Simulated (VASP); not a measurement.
# Hf8CuO16 (a cell with a defect) in VASP: notebook

Aim: see how the results for Hf8CuO16 (a cell with a defect) move with the level of theory and the settings. Levels: LDA, PBE. Tasks: single point.

Everything below comes from runs of VASP 6.6.1. Logs are shortened: lines on timing, memory, paths and dates and some standing lists are left out, and cuts for length are marked.

## Step 1: The cell of the first run

The cell holds a defect, 25 atoms: a = 7.471 Å, b = 6.784 Å, c = 7.336 Å, α = 63.75°, β = 65.72°, γ = 61.72°.

## Step 2: Single point, LDA

Input file INCAR:

```
SYSTEM = Hf8CuO16
  ALGO = Normal
  EDIFF = 1E-6
  ENCUT = 520
  GGA = CA
  GGA_COMPAT = .False.
  ISIF = 2
  ISMEAR = -1
  LASPH = .True.
  LCHARG = .False.
  LREAL = .False.
  LWAVE = .False.
  NBANDS = 112
  NELECT = 186.0
  NELM = 120
  PREC = Accurate
  SIGMA = 0.01
```

Input file KPOINTS:

```
Automatic mesh
0
Gamma
  1 1 1
  0.25 0.25 0.25
```

Input file POSCAR:

```
Hf8CuO16
1.0
   -0.8929106200      5.2124939800      5.2775973300
    4.2687115500      0.0000000000      5.2725637200
    5.1616221700      5.2124939800     -0.0050336100
Hf O Cu
8 16 1
Direct
    0.4496374500      0.2673453000      0.0070410900
    0.9225946600      0.7721426200      0.5291394000
    0.0160756400      0.7819443900      0.9430994700
    0.5160175700      0.2817981000      0.4406893300
    0.0520920800      0.2397427000      0.4875999300
    0.5793835200      0.7348919900      0.9649558300
    0.4855406100      0.7250574100      0.5514660400
    0.9859184900      0.2251734700      0.0537440900
    0.1330868500      0.8491335300      0.6029215700
    0.6410269500      0.3475873400      0.0982643400
    0.1087893400      0.4154903400      0.1339607300
    0.5969768600      0.9253515700      0.6346318100
    0.3684783900      0.6581879700      0.8914205200
    0.8604769800      0.1596370200      0.3961910000
    0.3929518000      0.0914567700      0.3606261800
    0.9050469200      0.5816119000      0.8598180500
    0.3094178100      0.0292683700      0.0361137700
    0.7960508200      0.5304946800      0.5567964500
    0.0539080800      0.1208626100      0.8019449700
    0.5665118200      0.6220619200      0.2923038100
    0.1921135000      0.4777128000      0.4584709400
    0.7055193300      0.9765205100      0.9378184300
    0.4477308900      0.3861260600      0.6926094500
    0.9353692700      0.8848171000      0.2023119000
    0.2516544800      0.7526619800      0.2473173000
```

Potentials or basis: VASP PAW LDA potentials, release 64 (Hf_pv, O, Cu).

Launch:

```
> cat potpaw_LDA.64/Hf_pv/POTCAR potpaw_LDA.64/O/POTCAR potpaw_LDA.64/Cu/POTCAR > POTCAR
> mpirun -np 1 vasp_std > vasp.out
```

OUTCAR:

```text
SYSTEM = Hf8CuO16
   EDIFF = 1E-6
   ENCUT = 520
   GGA = CA
   ISIF = 2
   ISMEAR = -1
   LASPH = .True.
   LREAL = .False.
   NELECT = 186.0
   NELM = 120
   PREC = Accurate

 ion  position               nearest neighbor table
   1  0.450  0.267  0.007-  22 2.08  23 2.08  10 2.15  11 2.19  17 2.21  13 2.24  15 2.27   6 3.39
                             7 3.43   3 3.46   4 3.46   8 3.48   5 3.55   6 3.59
   2  0.923  0.772  0.529-  12 2.09  21 2.14  24 2.15  18 2.15  16 2.17   9 2.18  14 2.24  25 2.47
                             6 3.17   4 3.36   7 3.36   5 3.39   3 3.42   8 3.52   5 3.59
   3  0.016  0.782  0.943-  22 2.06  24 2.07  11 2.17  19 2.17   9 2.19  16 2.26  13 2.27  25 3.26
                             8 3.33   6 3.36   2 3.42   5 3.43   1 3.46   7 3.48   8 3.59
   4  0.516  0.282  0.441-  23 2.05  21 2.12  12 2.13  10 2.20  20 2.22  14 2.22  15 2.26  25 2.90
                             7 3.33   2 3.36   1 3.46   8 3.47   5 3.48   6 3.52   7 3.60
   5  0.052  0.240  0.488-  18 2.08  19 2.08  14 2.15  15 2.19  21 2.20   9 2.24  11 2.27   2 3.39
                             3 3.43   7 3.46   8 3.46   4 3.48   1 3.55   2 3.59
   6  0.579  0.735  0.965-  16 2.09  17 2.14  20 2.15  22 2.15  12 2.17  13 2.18  10 2.24  25 2.46
                             2 3.17   3 3.36   8 3.36   1 3.39   7 3.42   4 3.52   1 3.59
   7  0.486  0.725  0.551-  18 2.06  20 2.07  15 2.17  23 2.17  13 2.18  12 2.27   9 2.27  25 3.25
                             4 3.33   2 3.36   6 3.42   1 3.43   5 3.46   3 3.48   4 3.60
   8  0.986  0.225  0.054-  19 2.05  17 2.12  16 2.13  14 2.20  24 2.22  10 2.23  11 2.26  25 2.91
                             3 3.33   6 3.36   5 3.46   4 3.47   1 3.48   2 3.52   3 3.59
   9  0.133  0.849  0.603-   2 2.18   3 2.19   5 2.24   7 2.27
  10  0.641  0.348  0.098-   1 2.15   4 2.20   8 2.23   6 2.24
  11  0.109  0.415  0.134-   3 2.17   1 2.19   8 2.26   5 2.27
  12  0.597  0.925  0.635-   2 2.09   4 2.13   6 2.17   7 2.27
  13  0.368  0.658  0.891-   6 2.18   7 2.18   1 2.24   3 2.27
  14  0.860  0.160  0.396-   5 2.15   8 2.20   4 2.22   2 2.24
  15  0.393  0.091  0.361-   7 2.17   5 2.19   4 2.26   1 2.27
  16  0.905  0.582  0.860-   6 2.09   8 2.13   2 2.17   3 2.26
  17  0.309  0.029  0.036-  25 1.94   8 2.12   6 2.14   1 2.21
  18  0.796  0.530  0.557-   7 2.06   5 2.08   2 2.15
  19  0.054  0.121  0.802-   8 2.05   5 2.08   3 2.17
  20  0.567  0.622  0.292-   7 2.07   6 2.15  25 2.20   4 2.22
  21  0.192  0.478  0.458-  25 1.93   4 2.12   2 2.14   5 2.20
  22  0.706  0.977  0.938-   3 2.06   1 2.08   6 2.15
  23  0.448  0.386  0.693-   4 2.05   1 2.08   7 2.17
  24  0.935  0.885  0.202-   3 2.07   2 2.15  25 2.21   8 2.22
  25  0.252  0.753  0.247-  21 1.93  17 1.94  20 2.20  24 2.21   6 2.46   2 2.47   4 2.90   8 2.91
                             7 3.25   3 3.26

  LATTYP: Found a base centered monoclinic cell.
 ALAT       =    10.3232492488
 B/A-ratio  =     1.0098552993
 C/A-ratio  =     0.6571515129
 COS(beta)  =    -0.6284796796

  Lattice vectors:

 A1 = (  -5.1616221700,   5.2124939800,   0.0050336100)
 A2 = (  -5.1616221700,  -5.2124939800,   0.0050336100)
 A3 = (   4.2687115500,   0.0000000000,   5.2725637200)

Analysis of symmetry for initial positions (statically):
[... 172 lines left out ...]
   LORBIT       =      0    0 simple, 1 ext, 2 COOP (PROOUT), +10 PAW based schemes
   GGA     = CA    functional components
   LHFCALC =     F    Hartree Fock is set to
   AEXX    =    0.0000 exact exchange contribution
   IVDW    =     0    specifies the selected vdW correction
   LEPSILON=     F    determine dielectric tensor
   LRPA    =     F    only Hartree local field effects (RPA)
 non-spin polarized calculation
  energy-cutoff  :      520.00
  volume of cell :      283.94
 maximum number of plane-waves:      7636
 NGX is ok and might be reduce to    56
   NGX = 27   NGY = 25   NGZ = 27

 number of electron     186.0000000 magnetization

 Free energy of the ion-electron system (eV)
  ---------------------------------------------------
  ext. energy  EPLUGINS =         0.00000000
  ---------------------------------------------------
  free energy    TOTEN  =      -272.18462255 eV

  energy without entropy =     -272.18462255  energy(sigma->0) =     -272.18462255

 E-fermi :   5.0821     XC(G=0): -12.0530

 val. band max:        4.8009688382   @ k =   0.2500   0.2500   0.2500
 cond. band min:       7.0720441379   @ k =  -0.0000  -0.2500  -0.0000
 fundamental gap:      2.2710752997
 Fermi energy:         5.0821087682

 k-point     1 :       0.2500    0.2500    0.2500
  band No.  band energies     occupation
      1     -26.4456      2.00000
      2     -26.3059      2.00000
      3     -26.2297      2.00000
      4     -26.2015      2.00000
      5     -26.1752      2.00000
      6     -26.1722      2.00000
[... 97 lines left out ...]
    104       8.6350      0.00000
    105       8.7344      0.00000

 k-point     2 :      -0.0000   -0.2500   -0.0000
  band No.  band energies     occupation
      1     -26.4335      2.00000
      2     -26.2898      2.00000
      3     -26.2364      2.00000
      4     -26.2194      2.00000
      5     -26.1775      2.00000
      6     -26.1736      2.00000
[... 97 lines left out ...]
    104       8.6825      0.00000
    105       8.7428      0.00000
 [bands above 105 left out]

------------------------ aborting loop because EDIFF is reached ----------------------------------------

  FORCE on cell =-STRESS in cart. coord.  units (eV):
  Direction    XX          YY          ZZ          XY          YZ          ZX
  --------------------------------------------------------------------------------------
  -------------------------------------------------------------------------------------
  Total      -31.1570312    -29.2140074    -36.3309552     -2.6147498      1.9698030     -6.4524821
  in kB     -175.8086701   -164.8448386   -205.0033867    -14.7541553     11.1149375    -36.4091910
  external PRESSURE =    -181.8856318 kB  Pullay stress =       0.0000000 kB

 VOLUME and BASIS-vectors are now :
 -----------------------------------------------------------------------------
  energy-cutoff  :      520.00
  volume of cell :      283.94
      direct lattice vectors                 reciprocal lattice vectors
    -0.892910620  5.212493980  5.277597330    -0.096792351  0.095923372  0.078363895
     4.268711550  0.000000000  5.272563720     0.096977163 -0.095923372  0.111147536
     5.161622170  5.212493980 -0.005033610     0.096792351  0.095923372 -0.078363895

 POSITION                                       TOTAL-FORCE (eV/Angst)
 -----------------------------------------------------------------------------------
      0.77608      2.38043      3.78257        -0.073985     -0.171445     -0.031119
      5.20348      7.56716      8.93759        -0.149737     -0.131780     -0.067260
      8.19146      4.99969      4.20295         0.030881     -0.062554      0.111737
      3.01683      4.98683      4.20691         0.061703      0.063310      0.114111
      3.49369      2.81314      1.53653         0.062976      0.153696      0.012682
      7.60044      8.04986      6.92766         0.159198      0.122659      0.082748
[... 17 lines left out ...]
      3.98609      5.93016      9.60074        -0.144310      0.281000      0.289544
      4.26475      2.60089      5.29534         0.020847     -0.006613      0.006497
 -----------------------------------------------------------------------------------
    total drift:                               -0.000899      0.000354      0.000485

  FREE ENERGIE OF THE ION-ELECTRON SYSTEM (eV)
  ---------------------------------------------------
  free  energy   TOTEN  =      -272.1846225464 eV

  energy  without entropy=     -272.1846225464  energy(sigma->0) =     -272.18462255
```

stdout:

```text
POSCAR found type information on POSCAR HfO Cu
 POSCAR found :  3 types and      25 ions
 scaLAPACK will be used
 -----------------------------------------------------------------------------
|                                                                             |
|                                                                             |
|     You have a (more or less) 'large supercell' and for larger cells it     |
|     might be more efficient to use real-space projection operators.         |
|     Therefore, try LREAL= Auto in the INCAR file.                           |
|     Mind: For very accurate calculation, you might also keep the            |
|     reciprocal projection scheme (i.e. LREAL=.FALSE.).                      |
|                                                                             |
 -----------------------------------------------------------------------------

 LDA part: xc-table for (Slater(with rela. corr.)+CA(PZ))
 , standard interpolation
 POSCAR, INCAR and KPOINTS ok, starting setup
 FFT: planning ... GRIDC
 FFT: planning ... GRID_SOFT
 FFT: planning ... GRID
 WAVECAR not read
 entering main loop
 the old and the new charge density differ
 old charge density:   187.00000 new  186.00000
    0.148E+02
```

It took 2.1 min on 1 thread of AMD EPYC 7R13 (Zen 3), shared host; peak memory 0.3 GiB.

What came out:

- Free energy: -272.1846 eV
- Largest force: 0.438 eV/Å

Forces in eV/Å, atoms in the order of the input:
```
Hf  -0.074 -0.171 -0.031
Hf  -0.150 -0.132 -0.067
Hf   0.031 -0.063  0.112
Hf   0.062  0.063  0.114
Hf   0.063  0.154  0.013
Hf   0.159  0.123  0.083
Hf  -0.029  0.064 -0.103
Hf  -0.058 -0.042 -0.121
O    0.102 -0.033 -0.006
O    0.156  0.027 -0.029
O   -0.197 -0.014  0.001
O   -0.246  0.125  0.039
O   -0.104  0.044 -0.001
O   -0.166 -0.021  0.036
O    0.198  0.015  0.009
O    0.252 -0.133 -0.050
O    0.043  0.247 -0.208
O    0.037  0.034  0.244
O    0.101 -0.129 -0.154
O    0.133 -0.301 -0.289
O   -0.052 -0.231  0.198
O   -0.037 -0.027 -0.241
O   -0.099  0.128  0.156
O   -0.144  0.281  0.290
Cu   0.021 -0.007  0.006
```

Levels at points of the mesh, in eV from the Fermi level:
| k point | band 89 | band 90 | band 91 | band 92 | band 93 | band 94 | band 95 | band 96 | band 97 | band 98 |
| --- | --- | --- | --- | --- | --- | --- | --- | --- | --- | --- |
| (0.25, 0.25, 0.25) | -2.34 | -2.03 | -1.84 | -1.55 | -0.28 | 2.07 | 2.15 | 2.48 | 2.62 | 2.89 |

Caveat: the k points lie up to 0.55 Å⁻¹ apart; the cell carries a net charge on a neutralising background, which shifts energy and pressure; the cell is charged against a uniform background, so pressure and absolute levels hang on convention; spin-orbit coupling is left out, which moves the levels of the heavy elements.

## Step 3: Single point, PBE

Input file INCAR:

```
SYSTEM = Hf8CuO16
PREC = Accurate
ENCUT = 520
EDIFF = 1E-6
ISMEAR = -1
SIGMA = 0.01
LREAL = .False.
LASPH = .True.
NELM = 120
ALGO = Normal
ISIF = 2
LWAVE = .False.
LCHARG = .False.
GGA = PE
NBANDS = 112
NELECT = 186.0
GGA_COMPAT = .False.
```

KPOINTS is that of step 2.

Input file POSCAR:

```
Hf8CuO16
1.0
   -0.8929106200      5.2124939800      5.2775973300
    4.2687115500      0.0000000000      5.2725637200
    5.1616221700      5.2124939800     -0.0050336100
Hf O Cu
8 16 1
Direct
    0.4496374643      0.2673452680      0.0070410488
    0.9225946914      0.7721426269      0.5291393593
    0.0160755861      0.7819444095      0.9430994306
    0.5160175690      0.2817980764      0.4406893393
    0.0520920684      0.2397426553      0.4875998739
    0.5793835613      0.7348920337      0.9649558721
    0.4855405811      0.7250573713      0.5514660842
    0.9859185350      0.2251734757      0.0537440566
    0.1330868187      0.8491336417      0.6029215133
    0.6410268927      0.3475874174      0.0982643208
    0.1087892817      0.4154903383      0.1339607349
    0.5969768317      0.9253515776      0.6346318808
    0.3684784049      0.6581880469      0.8914204123
    0.8604769071      0.1596370738      0.3961910191
    0.3929518313      0.0914567830      0.3606262093
    0.9050469479      0.5816118677      0.8598180161
    0.3094178100      0.0292683375      0.0361137162
    0.7960508391      0.5304946628      0.5567963828
    0.0539081153      0.1208625228      0.8019449594
    0.5665118181      0.6220619150      0.2923037541
    0.1921134197      0.4777128598      0.4584709288
    0.7055193254      0.9765205273      0.9378183999
    0.4477308915      0.3861260055      0.6926094183
    0.9353693213      0.8848171352      0.2023118007
    0.2516544509      0.7526619404      0.2473172525
```

Potentials or basis: VASP PAW PBE potentials, release 64 (Hf_pv, O, Cu).

Launch:

```
> cat potpaw_PBE.64/Hf_pv/POTCAR potpaw_PBE.64/O/POTCAR potpaw_PBE.64/Cu/POTCAR > POTCAR
> mpirun -np 1 vasp_std > vasp.out
```

Wall time 2.9 min (1 thread of Intel Xeon (Emerald Rapids), shared host); peak memory 0.41 GiB.

The run converged. Its results:

* Free energy: -249.8673 eV
* Largest force: 0.155 eV/Å

Forces on the atoms (eV/Å):
```
Hf  -0.053 -0.091  0.009
Hf  -0.086 -0.094 -0.069
Hf  -0.002  0.031  0.067
Hf   0.031  0.087  0.076
Hf   0.041  0.072 -0.028
Hf   0.096  0.086  0.085
Hf   0.004 -0.030 -0.058
Hf  -0.027 -0.066 -0.085
O   -0.006 -0.007  0.001
O    0.024  0.026 -0.042
O   -0.055 -0.008 -0.014
O   -0.079  0.047 -0.002
O    0.003  0.018 -0.008
O   -0.034 -0.018  0.050
O    0.057  0.009  0.024
O    0.084 -0.056 -0.008
O    0.037  0.082  0.037
O    0.038  0.074  0.095
O    0.061 -0.114 -0.011
O    0.021 -0.123 -0.039
O   -0.047 -0.063 -0.050
O   -0.038 -0.067 -0.092
O   -0.059  0.113  0.012
O   -0.034  0.105  0.043
Cu   0.023 -0.012  0.007
```

Levels at points of the mesh, in eV from the Fermi level:
```tsv
k point	band 91	band 92	band 93	band 94	band 95	band 96
(0.25, 0.25, 0.25)	-1.85	-1.54	-0.28	2.13	2.23	2.56
```

Caveat: the k points lie up to 0.55 Å⁻¹ apart; the cell carries a net charge on a neutralising background, which shifts energy and pressure; the cell is charged against a uniform background, so pressure and absolute levels hang on convention; spin-orbit coupling is left out, which moves the levels of the heavy elements.
